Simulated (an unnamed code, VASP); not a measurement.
# Ge3N4 (P6_3/m) in two plane-wave programs, part 2 of 2

Wanted: the spread between two codes on one cell, functional and k mesh. The cell is taken from a series of runs on this material, whose earlier steps may have relaxed, scaled, displaced or heated it; both programs get it as it stands.

VASP 6.6.1 and the unnamed code.

So far: The starting structure; VASP: relaxation of cell and atoms, PBEsol.

## (3) the unnamed code: relaxation of cell and atoms, PBEsol

Level of this step: the unnamed code beside VASP: Kohn-Sham DFT, plane waves, PBEsol (unnamed code).

The unnamed code runs on its default PAW (the set named soft_2) files.

The same cell, functional and mesh now go to the unnamed code.

Input file input.yaml:

```yaml
crystal:
  lattice:
    - [8.0509315, 0.0, 0.0]
    - [-4.0254657, 6.9723112, 0.0]
    - [0.0, 0.0, 3.0835214]
  atoms:
    - { symbol: Ge, position: [0.8291483, 0.2354845, 0.75] }
    - { symbol: Ge, position: [0.5936638, 0.8291483, 0.25] }
    - { symbol: Ge, position: [0.2354845, 0.4063362, 0.25] }
    - { symbol: Ge, position: [0.7645155, 0.5936638, 0.75] }
    - { symbol: Ge, position: [0.4063362, 0.1708517, 0.75] }
    - { symbol: Ge, position: [0.1708517, 0.7645155, 0.25] }
    - { symbol: "N", position: [0.66666667, 0.33333333, 0.75] }
    - { symbol: "N", position: [0.33333333, 0.66666667, 0.25] }
    - { symbol: "N", position: [0.6696316, 0.97271698, 0.75] }
    - { symbol: "N", position: [0.69691462, 0.6696316, 0.25] }
    - { symbol: "N", position: [0.97271698, 0.30308538, 0.25] }
    - { symbol: "N", position: [0.02728302, 0.69691462, 0.75] }
    - { symbol: "N", position: [0.3303684, 0.02728302, 0.25] }
    - { symbol: "N", position: [0.30308538, 0.3303684, 0.75] }
basis:
  ecutwfc: 420
  xc_grid: 2
hamiltonian:
  xc: pbesol
kpoints:
  mp_grid: { grid: [4, 4, 9] }
scf:
  occupations: { method: fixed }
  max_iter: 100
relax:
  f_tol: 0.005
  max_steps: 60
  cell: {}
output:
  forces: true
  stress: true
checkpoint:
  write: "../cell.run"
  compress: false
  write_wavefunctions: false
  write_every: 100000
```

On the command line:

```bash
> dft run input.yaml --threads 2 --pin off --max-ram 3768MiB --backend cpu --events-out ev --progress --plain --runs-dir out
```

Numbers of over 12 decimals in the logs are rounded to 6 here.

Output:

```text
Engine: dft, aarch64-unknown-linux-gnu
Pseudopotentials: kind: paw
Pseudopotential: Ge, paw, valence charge 14, recommended cutoff 420 eV (normal), Ge.paw
Pseudopotential: N, paw, valence charge 5, recommended cutoff 420 eV (normal), N.paw
Functional definition: PBEsol
  exchange = pbesol_x
  correlation = pbesol_c
Crystal: 14 atoms, lattice volume = 173.089 Å³
Basis set: ecut = 420 eV, 3377 PW (Γ), exchange–correlation on 108×108×48 points (8 copies of the dense FFT grid, shifted against one another)
Bands: 76, of which v1, the nominal top of the filled ones, is band 62 counted from 1 (61 counted from 0)
Symmetry: 12 space group operations
Space group: P63/m (ITA 176), of the structure as read, at distance tolerance 5.6e-5 Å
k-points: 20 of 144
Non-local potential: Ge, projectors of the file, l = 0: 2, l = 1: 2, l = 2: 3, l = 3: 1
Non-local potential: N, projectors of the file, l = 0: 2, l = 1: 2, l = 2: 1
PAW form: soft (Blöchl's): semilocal exchange-correlation on the pseudo side does not see the compensation charge
PAW frozen core: Ge, regenerated for the run's functional, and the local potential with it (the file was generated under x = pbe(κ = 0.804, μ = 0.219515), c = pbe(β = 0.066725))
PAW frozen core: N, regenerated for the run's functional, and the local potential with it (the file was generated under x = pbe(κ = 0.804, μ = 0.219515), c = pbe(β = 0.066725))
PAW one-centre angular grid: Ge, 590 points (default); XC on 64 Gauss nodes
PAW one-centre angular grid: N, 110 points (default); XC on 64 Gauss nodes
Initial density: superposition of atomic densities (neutral atoms: chi_scale 0, normalization atom), corrected by the library's trained network
Initial wavefunctions: pseudopotential atomic-orbital guess
Functional: x = pbesol(κ = 0.804, μ = 0.123457), c = pbesol(β = 0.046)
SCF iter   1: F=—  HF=-28550.984616 eV  |F-HF|=—  |Δ(HF+E_count)|=         —  Δρ=1.02e-2  dr2=1.74e-1  ethr=1.77e-3  ⟨swp⟩=4.8  Hψ=5029  notcnv=0  defer=215
preconditioner: auto → Resta (q_TF=auto, 2.581 Å⁻¹)  ε∞=3.2  [insulator: Δε(μ)=2.088 eV  Ē_g=21.348 eV  n_scr=56 (ndim 8)  ℏωp=31.4 eV  f_vac=0.076  ε∞_Penn≈3.2]
SCF iter   2: F=—  HF=-28550.931323 eV  |F-HF|=—  |Δ(HF+E_count)|=   5.33e-2  Δρ=1.54e-3  dr2=4.17e-3  ethr=1.40e-4  ⟨swp⟩=2.0  Hψ=2203  notcnv=0  defer=237
SCF iter   3: F=—  HF=-28550.930841 eV  |F-HF|=—  |Δ(HF+E_count)|=   4.82e-4  Δρ=7.33e-4  dr2=9.88e-4  ethr=3.36e-6  ⟨swp⟩=3.0  Hψ=2648  notcnv=0  defer=217
automatic band count: iteration 3 solves 75 bands in place of 76: the levels show a gap, and the empty bands left out lie too high to hold charge; the band table lists the bands solved (type scf.n_extra_bands for more)
SCF iter   4: F=—  HF=-28550.930932 eV  |F-HF|=—  |Δ(HF+E_count)|=   9.12e-5  Δρ=2.86e-4  dr2=1.42e-4  ethr=7.97e-7  ⟨swp⟩=2.0  Hψ=1874  notcnv=0  defer=217
SCF iter   5: F=—  HF=-28550.930920 eV  |F-HF|=—  |Δ(HF+E_count)|=   1.28e-5  Δρ=7.89e-5  dr2=1.09e-5  ethr=1.14e-7  ⟨swp⟩=2.0  Hψ=2604  notcnv=0  defer=161
SCF iter   6: F=—  HF=-28550.930970 eV  |F-HF|=—  |Δ(HF+E_count)|=   5.05e-5  Δρ=4.59e-5  dr2=3.98e-6  ethr=8.79e-9  ⟨swp⟩=2.0  Hψ=2018  notcnv=0  defer=143
SCF iter   7: F=—  HF=-28550.930970 eV  |F-HF|=—  |Δ(HF+E_count)|=   1.13e-8  Δρ=9.88e-6  dr2=2.34e-7  ethr=3.21e-9  ⟨swp⟩=3.0  Hψ=2588  notcnv=0  defer=143
SCF iter   8: F=-28550.930971 eV  HF=-28550.930970 eV  |F-HF|=6.12e-8  |Δ(HF+E_count)|=   4.56e-7  Δρ=2.91e-6  dr2=2.94e-8  ethr=8.06e-11  ⟨swp⟩=4.5  Hψ=4725  notcnv=0
SCF 1 converged in 8 iterations: F = -28550.930971 eV  dr2 = 2.94e-8
  greatest PAW one-centre occupation: 0.999 electrons in one spin orbital (limit 2), on the Ge atom at site 4 (counted from 0), in its partial waves of l = 2
relax step   1: F+E_penalty+E_count = -28550.93097052 eV  Δ(F+E_penalty+E_count) = +0.000e0 eV  max|allowed force component| = 3.606e-2 eV/Å  Δτ_max = 0.0000 Å  P = +0.532 GPa  Ω = 173.089 Å³  (8 SCF iters, dr2 threshold 1.00e-7 eV, accepted)
[...]
relax step   3: F+E_penalty+E_count = -28550.93255578 eV  Δ(F+E_penalty+E_count) = +8.586e-5 eV  max|allowed force component| = 8.066e-3 eV/Å  Δτ_max = 0.0043 Å  P = -0.039 GPa  Ω = 173.430 Å³  energy of the carried Pulay correction = -9.994e-4 eV  (6 SCF iters, dr2 threshold 2.17e-7 eV, accepted)
[...]
relax step   4: F+E_penalty+E_count = -28550.93270652 eV  Δ(F+E_penalty+E_count) = -1.507e-4 eV  max|allowed force component| = 2.803e-3 eV/Å  Δτ_max = 0.0010 Å  P = -0.000 GPa  Ω = 173.385 Å³  energy of the carried Pulay correction = -8.662e-4 eV  (6 SCF iters, dr2 threshold 4.07e-9 eV, accepted)
[...]
relax step   5: F+E_penalty+E_count = -28550.93376994 eV  Δ(F+E_penalty+E_count) = -1.063e-3 eV  max|allowed force component| = 2.818e-3 eV/Å  Δτ_max = 0.0000 Å  P = +0.008 GPa  Ω = 173.385 Å³  stress off target by 1.74e-2 GPa  SCF on the basis re-selected at this cell (its energy is not comparable with the rows above)  (6 SCF iters)
basis re-selected at this cell: Δ(F+E_penalty+E_count) = -1.063e-3 eV, ΔP = +0.009 GPa vs the last step (what re-selecting the basis moved, of the pressure what is left beyond the Pulay correction that the steps carried, after the strain that the cell walked since its last selection, with what the two solves' SCF thresholds leave and, on support functions, any second-order correction that the steps lacked; it is no m [...]
SCF converged after 6 iterations
Free energy (F): -28550.933770 eV
Harris-Foulkes:  -28550.933770 eV  (|F-HF|=2.18e-10)
Internal energy: -28550.933770 eV  (E = F + TS)
E sigma→0 (E₀):  -28550.933770 eV
Fermi energy:    8.740161 eV
--- Per-component energies (eV) ---
  E_band       = -821.132936
  E_kinetic    = 1723.017693
  E_local      = -16772.037337  (includes V_loc(G=0)·N_el)
  E_nonlocal   = 2919.564913
  E_hartree    = 7192.546271
  E_xc         = -922.424424
  E_vxc        = -993.140449  (∫ρ·V_xc dr)
  E_paw        = -12885.765411  (= ΣΔE_a)
  E_vpaw       = -2083.633032  (= ΣTr[D̂ρ^β])
  E_aug_tail   = 0.002240  (compensation charges beyond the density's cutoff)
  E_ewald      = -9811.570124
  E_core_change = 5.732408  (= ΣΔE_core)
  E_smearing   = -0.000000  (= −TS)
  E_closure    = -0.000000  (closes the sum)
  Σ components = -28550.933770   (vs F -28550.933770, Δ=0.00e0)
--- Forces (eV/Å), atoms counted from 1 ---
  atom   1  Ge    -0.00083201     0.00250548     0.00000000
  atom   2  Ge    -0.00258582     0.00053220     0.00000000
  atom   3  Ge     0.00175380     0.00197329    -0.00000000
  atom   4  Ge    -0.00175380    -0.00197329     0.00000000
  atom   5  Ge     0.00258582    -0.00053220    -0.00000000
  atom   6  Ge     0.00083201    -0.00250548    -0.00000000
  atom   7  N     -0.00000000     0.00000000     0.00000000
  atom   8  N      0.00000000    -0.00000000    -0.00000000
  atom   9  N      0.00093407    -0.00271439    -0.00000000
  atom  10  N      0.00281777    -0.00054826     0.00000000
  atom  11  N     -0.00188370    -0.00216613     0.00000000
  atom  12  N      0.00188370     0.00216613     0.00000000
  atom  13  N     -0.00093407     0.00271439     0.00000000
  atom  14  N     -0.00281777     0.00054826     0.00000000
  max |Σ_I F_I| component: 2.60e-18 eV/Å
--- Stress (GPa, compression-positive) ---
        0.017364       0.000000       0.000000
       -0.000000       0.017364       0.000000
        0.000000       0.000000      -0.010075
  P = ⅓ Tr σ = 0.0082 GPa (0.082 kbar)
--- Relaxed structure (4 steps of the walk, 4 accepted, 1 SCFs on fresh bases) ---
  F+E_penalty+E_count = -28550.93376994 eV   max|allowed force component| = 2.818e-3 eV/Å   (the final SCF, on the basis selected at the relaxed cell)
  cell:  # Å, volume = 173.3849 Å³
    - [8.056290, -2.888672698364495e-8, 0.0]
    - [-4.028145, 6.976952, 0.0]
    - [0.0, 0.0, 3.084683]
  atoms:
    - { symbol: Ge, position: [0.830603, 0.237195, 0.750000] }
    - { symbol: Ge, position: [0.593408, 0.830603, 0.250000] }
    - { symbol: Ge, position: [0.237195, 0.406592, 0.250000] }
    - { symbol: Ge, position: [0.762805, 0.593408, 0.750000] }
    - { symbol: Ge, position: [0.406592, 0.169397, 0.750000] }
    - { symbol: Ge, position: [0.169397, 0.762805, 0.250000] }
    - { symbol: N, position: [0.666667, 0.333333, 0.750000] }
    - { symbol: N, position: [0.333333, 0.666667, 0.250000] }
    - { symbol: N, position: [0.669623, 0.974247, 0.750000] }
    - { symbol: N, position: [0.695377, 0.669623, 0.250000] }
    - { symbol: N, position: [0.974247, 0.304623, 0.250000] }
    - { symbol: N, position: [0.025753, 0.695377, 0.750000] }
    - { symbol: N, position: [0.330377, 0.025753, 0.250000] }
    - { symbol: N, position: [0.304623, 0.330377, 0.750000] }
```

Wall time 32 s (2 threads of Arm Neoverse V2, shared host).

## (4) Comparison

Known differences besides the potentials themselves: fixed occupations in the unnamed code, narrow Gaussian smearing in VASP; the cutoff is 420 eV in the unnamed code and 600 eV in VASP; the unnamed code makes its cores anew for this functional, VASP keeps those of its PBE data sets; the unnamed code adds a Pulay correction to the stress that steers its cell, VASP none. Total energies have different zeros and are not compared.

Both answers:

```csv
quantity,unnamed code,VASP,difference
volume (Å³),173.38,172.86,+0.31 %
"edge a after relaxation, in the typed setting (Å)",8.056,8.048,+0.11 %
"edge c after relaxation, in the typed setting (Å)",3.085,3.082,+0.10 %
```

## (5) Results

```yaml
difference_in_volume_relaxation_of_cell_and_atoms_pbesol: 0.31 %
```

What this shows: The difference in volume is 0.31 % (relaxation of cell and atoms, PBEsol), within the 1.2 % picked in this series as the mark of a large difference, as far as the stopping tolerances let one tell. Such differences can come from data sets, numerical settings and the points named under the comparisons, not from the functional's error against experiment.

[Lines on the potential files, build, host, timing and source positions are cut from VASP's logs without a mark.]

[Logs are printed without paths, hosts, clocks, repeated set-up lines and the standing remarks that a program may print on its own settings, such as how far it seeks lower states.]

[Hosts, paths, dates, database ids (printed as entryN), source tags and the programs' standing remarks are cut or masked in the printed files.]

[VASP runs that did not converge can be left out without a line of their own.]
